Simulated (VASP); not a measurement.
# La (P6_3/mmc) in VASP: notebook

The runs below take La through single point, relaxation of cell and atoms, with PBEsol.

All numbers are computed with VASP 6.6.1; they aren't measurements. Logs are shortened: lines on timing, memory, paths and dates and some standing lists are left out, and cuts for length are marked.

### 1 The cell of the first run

It takes space group P6_3/mmc (No. 194, hexagonal). The conventional cell has a = 3.641 Å, b = 3.641 Å, c = 11.760 Å, α = 90.00°, β = 90.00°, γ = 120.00°. La (site symmetry -3m) has 12 La at 3.61 to 3.64 Å within 4.7 Å. La (site symmetry -6m2) has 12 La at 3.61 to 3.64 Å within 4.7 Å.

### 2 Single point, PBEsol

INCAR reads:

```
SYSTEM = La
  ALGO = Normal
  EDIFF = 1E-7
  ENCUT = 520
  GGA = PS
  ISIF = 2
  ISMEAR = 1
  LASPH = .TRUE.
  LCHARG = .TRUE.
  LELF = .TRUE.
  LREAL = .FALSE.
  LVHAR = .TRUE.
  LWAVE = .FALSE.
  NBANDS = 30
  NELM = 60
  PREC = Accurate
  SIGMA = 0.2
```

KPOINTS reads:

```
k-points
0
G
  9 9 2
  0 0 0
```

POSCAR reads:

```
La
1.0
    3.6408914067      0.0000000000      0.0000000000
   -1.8204457034      3.1531044506      0.0000000000
    0.0000000000      0.0000000000     11.7597785132
La
4
Direct
    0.0000000000      0.0000000000      0.0000000000
    0.0000000000      0.0000000000      0.5000000000
    0.3333333333      0.6666666667      0.7500000000
    0.6666666667      0.3333333333      0.2500000000
```

Potentials or basis: VASP PAW PBE potentials, release 64 (La).

Started as:

```sh
$ cat potpaw_PBE.64/La/POTCAR > POTCAR
$ mpirun -np 1 vasp_std > vasp.out
```

OUTCAR:

```text
SYSTEM = La
   EDIFF = 1E-7
   ENCUT = 520
   GGA = PS
   ISIF = 2
   ISMEAR = 1
   LASPH = .TRUE.
   LREAL = .FALSE.
   NELM = 60
   PREC = Accurate

 ion  position               nearest neighbor table
   1  0.000  0.000  0.000-   3 3.61   4 3.61   4 3.61   3 3.61   4 3.61   3 3.61
   2  0.000  0.000  0.500-   3 3.61   4 3.61   4 3.61   3 3.61   4 3.61   3 3.61
   3  0.333  0.667  0.750-   1 3.61   2 3.61   1 3.61   2 3.61   1 3.61   2 3.61
   4  0.667  0.333  0.250-   1 3.61   2 3.61   1 3.61   2 3.61   1 3.61   2 3.61

  LATTYP: Found a hexagonal cell.
 ALAT       =     3.6408914067
 C/A-ratio  =     3.2299174020

  Lattice vectors:

 A1 = (   3.6408914067,   0.0000000000,   0.0000000000)
 A2 = (  -1.8204457034,   3.1531044506,   0.0000000000)
 A3 = (   0.0000000000,   0.0000000000,  11.7597785132)

Analysis of symmetry for initial positions (statically):
=====================================================================
 Subroutine PRICEL returns:
 Original cell was already a primitive cell.

 Routine SETGRP: Setting up the symmetry group for a
 hexagonal supercell.

 Subroutine GETGRP returns: Found 24 space group operations
 (whereof 12 operations were pure point group operations)
 out of a pool of 24 trial point group operations.

The static configuration has the point symmetry D_3d.
 The point group associated with its full space group is D_6h.

Analysis of symmetry for dynamics (positions and initial velocities):
=====================================================================
 Subroutine PRICEL returns:
 Original cell was already a primitive cell.

 Routine SETGRP: Setting up the symmetry group for a
 hexagonal supercell.

 Subroutine GETGRP returns: Found 24 space group operations
 (whereof 12 operations were pure point group operations)
 out of a pool of 24 trial point group operations.

The dynamic configuration has the point symmetry D_3d.
 The point group associated with its full space group is D_6h.

 Subroutine INISYM returns: Found 24 space group operations
 (whereof 12 operations are pure point group operations),
 and found     1 'primitive' translations

----------------------------------------------------------------------------------------

                                     Primitive cell

  volume of cell :     135.0036

  direct lattice vectors                    reciprocal lattice vectors
     3.640891407  0.000000000  0.000000000     0.274658013  0.158573878  0.000000000
    -1.820445703  3.153104451  0.000000000     0.000000000  0.317147756  0.000000000
     0.000000000  0.000000000 11.759778513     0.000000000  0.000000000  0.085035615

  length of vectors
     3.640891407  3.640891407 11.759778513     0.317147756  0.317147756  0.085035615

  position of ions in fractional coordinates (direct lattice)
     0.000000000  0.000000000  0.000000000
     0.000000000  0.000000000  0.500000000
     0.333333333  0.666666667  0.750000000
     0.666666667  0.333333333  0.250000000

  ion indices of the primitive-cell ions
   primitive index   ion index
                 1           1
                 2           2
                 3           3
                 4           4

----------------------------------------------------------------------------------------

 KPOINTS: k-points

Automatic generation of k-mesh.
 Grid dimensions read from file:
 generate k-points for:    9    9    2

 Generating k-lattice:

  Cartesian coordinates                     Fractional coordinates (reciprocal lattice)
     0.030517557  0.017619320  0.000000000     0.111111111  0.000000000  0.000000000
     0.000000000  0.035238640  0.000000000     0.000000000  0.111111111  0.000000000
     0.000000000  0.000000000  0.042517808     0.000000000  0.000000000  0.500000000

  Length of vectors
     0.035238640  0.035238640  0.042517808

  Shift w.r.t. Gamma in fractional coordinates (k-lattice)
     0.000000000  0.000000000  0.000000000

 Subroutine IBZKPT returns following result:
 ===========================================

 Found     24 irreducible k-points:

 Following reciprocal coordinates:
            Coordinates               Weight
  0.000000  0.000000  0.000000      1.000000
  0.111111 -0.000000  0.000000      6.000000
  0.222222  0.000000  0.000000      6.000000
  0.333333  0.000000  0.000000      6.000000
  0.444444  0.000000  0.000000      6.000000
  0.111111  0.111111  0.000000      6.000000
[... 16 lines left out ...]
  0.333333  0.222222  0.500000     12.000000
  0.333333  0.333333  0.500000      2.000000
   k-points           NKPTS =     24   k-points in BZ     NKDIM =     24   number of bands    NBANDS=     30
   number of dos      NEDOS =    301   number of ions     NIONS =      4
   total plane-waves  NPLWV =  70560
   dimension x,y,z NGX =    28 NGY =   28 NGZ =   90
   dimension x,y,z NGXF=    56 NGYF=   56 NGZF=  180
   ions per type =               4
   NGX,Y,Z   is equivalent  to a cutoff of  12.79, 12.79, 12.72 a.u.
   NGXF,Y,Z  is equivalent  to a cutoff of  25.57, 25.57, 25.45 a.u.
 SYSTEM =  La
   PREC   = accura    normal or accurate (medium, high low for compatibility)
   ISTART =      0    job   : 0-new  1-cont  2-samecut
   ICHARG =      2    charge: 1-file 2-atom 10-const
   ISPIN  =      1    spin polarized calculation?
   LNONCOLLINEAR =      F non collinear calculations
   LSORBIT =      F    spin-orbit coupling
   LASPH  =      T    aspherical Exc in radial PAW
   ENCUT  =  520.0 eV  38.22 Ry    6.18 a.u.   6.77  6.77 21.87*2*pi/ulx,y,z
   NELM   =     60;   NELMIN=  2; NELMDL= -5     # of ELM steps
   EDIFF  = 0.1E-06   stopping-criterion for ELM
   LREAL  =      F    real-space projection
   EDIFFG = 0.1E-05   stopping-criterion for IOM
   NSW    =      0    number of steps for IOM
   IBRION =     -1    ionic relax: 0-MD 1-quasi-New 2-CG
   NFREE  =      0    steps in history (QN), initial steepest desc. (CG)
   ISIF   =      2    stress and relaxation
   ISYM   =      2    0-nonsym 1-usesym 2-fastsym
   POTIM  = 0.5000    time-step for ionic-motion
   TEBEG  =    0.0;   TEEND  =   0.0 temperature during run
   PSTRESS=    0.0 pullay stress
   NELECT =      44.0000    total number of electrons
   NUPDOWN=      -1.0000    fix difference up-down
   EMIN   =  10.00;   EMAX   =-10.00  energy-range for DOS
   EFERMI =   0.00;   METHOD = LEGACY
   ISMEAR =     1;   SIGMA  =   0.20  broadening in eV -4-tet -1-fermi 0-gaus
   EFERMI_NEDOS =   21; number of points for ismear=-14 and -15
   IALGO  =     38    algorithm
   IMIX   =      4    mixing-type and parameters
     AMIX     =   0.40;   BMIX     =  1.00
     AMIX_MAG =   1.60;   BMIX_MAG =  1.00
  volume/ion in A,a.u.               =      33.75       227.76
  Fermi-wavevector in a.u.,A,eV,Ry     =   1.126620  2.129002 17.269491  1.269272
  Thomas-Fermi vector in A             =   2.263302
   LORBIT       =      0    0 simple, 1 ext, 2 COOP (PROOUT), +10 PAW based schemes
   GGA     = PS    functional components
   LHFCALC =     F    Hartree Fock is set to
   AEXX    =    0.0000 exact exchange contribution
   IVDW    =     0    specifies the selected vdW correction
   LEPSILON=     F    determine dielectric tensor
   LRPA    =     F    only Hartree local field effects (RPA)
 non-spin polarized calculation
 Methfessel and Paxton  Order N= 1 SIGMA  =   0.20
  energy-cutoff  :      520.00
  volume of cell :      135.00
 maximum number of plane-waves:      3668
 NGX is ok and might be reduce to    28
   NGX = 13   NGY = 13   NGZ = 43

 number of electron      44.0000000 magnetization

 Free energy of the ion-electron system (eV)
  ---------------------------------------------------
  ext. energy  EPLUGINS =         0.00000000
  ---------------------------------------------------
  free energy    TOTEN  =       -21.38873170 eV

  energy without entropy =      -21.40784851  energy(sigma->0) =      -21.39510397

 E-fermi :   8.6968     XC(G=0): -10.0825

 val. band max:        8.6333410506   @ k =   0.2222   0.2222   0.5000
 cond. band min:       8.7121346170   @ k =   0.3333   0.3333   0.5000
 fundamental gap:      0.0787935664
 Fermi energy:         8.6968340856

 k-point     1 :       0.0000    0.0000    0.0000
  band No.  band energies     occupation
      1     -24.0620      2.00000
      2     -23.9305      2.00000
      3     -23.9008      2.00000
      4     -23.7624      2.00000
      5      -8.6257      2.00000
      6      -7.7691      2.00000
[... 22 lines left out ...]
     29      10.1823     -0.00000
     30      10.2826     -0.00000

 k-point     2 :       0.1111   -0.0000    0.0000
  band No.  band energies     occupation
      1     -24.0338      2.00000
      2     -23.9094      2.00000
      3     -23.8797      2.00000
      4     -23.7491      2.00000
      5      -8.5594      2.00000
      6      -7.7913      2.00000
[... 22 lines left out ...]
     29      10.3390     -0.00000
     30      10.4049     -0.00000

 k-point     3 :       0.2222    0.0000    0.0000
  band No.  band energies     occupation
      1     -23.9591      2.00000
      2     -23.8551      2.00000
      3     -23.8257      2.00000
      4     -23.7175      2.00000
      5      -8.3776      2.00000
      6      -7.9457      2.00000
[... 22 lines left out ...]
     29      10.2499     -0.00000
     30      10.4681     -0.00000

 k-point     4 :       0.3333    0.0000    0.0000
  band No.  band energies     occupation
      1     -23.8652      2.00000
      2     -23.7922      2.00000
      3     -23.7630      2.00000
      4     -23.6881      2.00000
      5      -8.3047      2.00000
      6      -8.2814      2.00000
[... 616 lines left out ...]
     29      10.2015     -0.00000
     30      10.2017     -0.00000

 k-point    23 :       0.3333    0.2222    0.5000
  band No.  band energies     occupation
      1     -23.7460      2.00000
      2     -23.7460      2.00000
      3     -23.6894      2.00000
      4     -23.6894      2.00000
      5      -8.3041      2.00000
      6      -8.3041      2.00000
[... 22 lines left out ...]
     29      10.3275     -0.00000
     30      10.3276     -0.00000

 k-point    24 :       0.3333    0.3333    0.5000
  band No.  band energies     occupation
      1     -23.7212      2.00000
      2     -23.7212      2.00000
      3     -23.6921      2.00000
      4     -23.6921      2.00000
      5      -8.2138      2.00000
      6      -8.2138      2.00000
[... 22 lines left out ...]
     29      10.3893     -0.00000
     30      10.3931     -0.00000

------------------------ aborting loop because EDIFF is reached ----------------------------------------

  FORCE on cell =-STRESS in cart. coord.  units (eV):
  Direction    XX          YY          ZZ          XY          YZ          ZX
  --------------------------------------------------------------------------------------
  -------------------------------------------------------------------------------------
  Total        0.0501680      0.0501680      0.0605852     -0.0000000      0.0000000      0.0000000
  in kB        0.5953773      0.5953773      0.7190044     -0.0000000      0.0000000      0.0000000
  external PRESSURE =       0.6365863 kB  Pullay stress =       0.0000000 kB

 VOLUME and BASIS-vectors are now :
 -----------------------------------------------------------------------------
  energy-cutoff  :      520.00
  volume of cell :      135.00
      direct lattice vectors                 reciprocal lattice vectors
     3.640891407  0.000000000  0.000000000     0.274658013  0.158573878  0.000000000
    -1.820445703  3.153104451  0.000000000     0.000000000  0.317147756  0.000000000
     0.000000000  0.000000000 11.759778513     0.000000000  0.000000000  0.085035615

 POSITION                                       TOTAL-FORCE (eV/Angst)
 -----------------------------------------------------------------------------------
      0.00000      0.00000      0.00000         0.000000      0.000000      0.000000
      0.00000      0.00000      5.87989         0.000000      0.000000      0.000000
     -0.00000      2.10207      8.81983         0.000000     -0.000000      0.000000
      1.82045      1.05103      2.93994        -0.000000      0.000000     -0.000000
 -----------------------------------------------------------------------------------
    total drift:                               -0.000000      0.000000      0.000000

  FREE ENERGIE OF THE ION-ELECTRON SYSTEM (eV)
  ---------------------------------------------------
  free  energy   TOTEN  =       -21.3887316995 eV

  energy  without entropy=      -21.4078485065  energy(sigma->0) =      -21.39510397
```

Run time: 2.8 min. Hardware: 1 thread of Intel Xeon Platinum 8259CL at 2.50GHz (Skylake/Cascade Lake), shared host; peak memory 0.28 GiB.

What came out:

```yaml
Free_energy: -21.3887 eV
Pressure: 0.1 GPa
Band_gap_on_the_k_mesh: zero (bands 22 and 23 overlap by 0.94 eV)
```

Levels at points of the mesh, in eV from the Fermi level:
```tsv
k point	band 20	band 21	band 22	band 23	band 24	band 25
(0.00, 0.00, 0.00)	-1.80	0.57	0.73	1.28	1.28	1.31
(0.00, 0.00, 0.50)	-1.79	0.77	0.77	1.35	1.35	1.35
```

Caveat: the PAW data sets were made with another functional, which shifts forces and pressure a little; spin-orbit coupling is left out, which moves the levels of the heavy elements.

### 3 Relaxation of cell and atoms, PBEsol

This run uses another cell than the first one, of 37.10 Å³/atom.

INCAR reads:

```
SYSTEM = La
PREC = Accurate ; ENCUT = 600
EDIFF = 1E-6 ; ISMEAR = 1
SIGMA = 0.2 ; LREAL = .False.
LASPH = .True. ; NELM = 60
ALGO = Fast ; ISIF = 3
LWAVE = .False. ; LCHARG = .False.
GGA = PS ; IBRION = 2
NSW = 80 ; EDIFFG = -0.001
```

KPOINTS reads:

```
Automatic mesh
0
Gamma
  9 9 2
  0 0 0
```

POSCAR reads:

```
La
1.0
    3.7678869035      0.0000000000      0.0000000000
   -1.8839434518      3.2630857771      0.0000000000
    0.0000000000      0.0000000000     12.0710548235
La
4
Direct
    0.0000000000      0.0000000000      0.0000000000
    0.0000000000      0.0000000000      0.5000000000
    0.3333333333      0.6666666667      0.7500000000
    0.6666666667      0.3333333333      0.2500000000
```

Potentials or basis: VASP PAW PBE potentials, release 64 (La).

Started as:

```sh
$ cat potpaw_PBE.64/La/POTCAR > POTCAR
$ mpirun -np 1 vasp_std > vasp.out
```

It took 49 min on 1 thread of Intel Xeon Platinum 8259CL at 2.50GHz (Skylake/Cascade Lake), shared host; peak memory 0.36 GiB.

It converged, with:

```yaml
Free_energy: -21.3894 eV
Relaxed_volume: 33.84 Å³/atom
Relaxed_cell: a = 3.644 Å, b = 3.644 Å, c = 11.770 Å, α = 90.00°, β = 90.00°, γ = 120.00°
Space_group_after_relaxing_to_0.1_Å: P6_3/mmc (No. 194)
Energy_gained_by_relaxing: 23.3 meV/atom
Ionic_steps: 29
Pressure_after_relaxing: 0.0 GPa
Band_gap_on_the_k_mesh: zero (bands 22 and 23 overlap by 0.94 eV)
```

The path:
```
step  energy change (eV)  largest force (eV/Å)  pressure (GPa)  volume (Å³)
   1              0.0000                0.0000           -2.12       148.41
   2             -0.0884                0.0000           -0.46       138.11
   3             -0.0928                0.0000            0.05       136.07
   4             -0.0925                0.0000           -0.20       136.31
   5             -0.0928                0.0000           -0.18       136.24
   6             -0.0929                0.0000           -0.17       136.21
   7             -0.0930                0.0000           -0.15       136.02
   8             -0.0933                0.0000           -0.02       135.46
   9             -0.0933                0.0000            0.01       135.38
  10             -0.0933                0.0000           -0.02       135.41
  11             -0.0933                0.0000           -0.01       135.40
  12             -0.0933                0.0000           -0.01       135.40
  13             -0.0933                0.0000           -0.01       135.39
  14             -0.0933                0.0000           -0.01       135.39
  15             -0.0933                0.0000           -0.01       135.39
  16             -0.0933                0.0000           -0.01       135.39
  17             -0.0933                0.0000           -0.01       135.39
  18             -0.0933                0.0000           -0.01       135.39
  19             -0.0933                0.0000           -0.01       135.39
  20             -0.0933                0.0000            0.01       135.36
  21             -0.0933                0.0000            0.00       135.37
  22             -0.0933                0.0000           -0.01       135.38
  23             -0.0933                0.0000            0.00       135.37
  24             -0.0933                0.0000           -0.01       135.38
  25             -0.0933                0.0000           -0.01       135.38
  26             -0.0933                0.0000            0.01       135.35
  27             -0.0933                0.0000           -0.02       135.37
  28             -0.0933                0.0000           -0.02       135.36
  29             -0.0933                0.0000            0.00       135.35
```

Final structure:
```xyz
4
Lattice="3.6440 0.0000 0.0000 -1.8220 3.1558 0.0000 0.0000 0.0000 11.7705" Properties=species:S:1:pos:R:3 pbc="T T T"
La    0.0000    0.0000    0.0000
La    0.0000    0.0000    5.8852
La    0.0000    2.1038    8.8279
La    1.8220    1.0519    2.9426
```

Levels at points of the mesh, in eV from the Fermi level:
| k point | band 19 | band 20 | band 21 | band 22 | band 23 | band 24 | band 25 | band 26 |
| --- | --- | --- | --- | --- | --- | --- | --- | --- |
| (0.00, 0.00, 0.00) | -1.83 | -1.80 | 0.57 | 0.72 | 1.28 | 1.28 | 1.31 | 1.35 |
| (0.00, 0.00, 0.50) | -1.79 | -1.79 | 0.77 | 0.77 | 1.35 | 1.35 | 1.35 | 1.35 |

Caveat: the PAW data sets were made with another functional, which shifts forces and pressure a little; spin-orbit coupling is left out, which moves the levels of the heavy elements.

The gap in the log of VASP goes by the Fermi energy; the results here count the filled bands.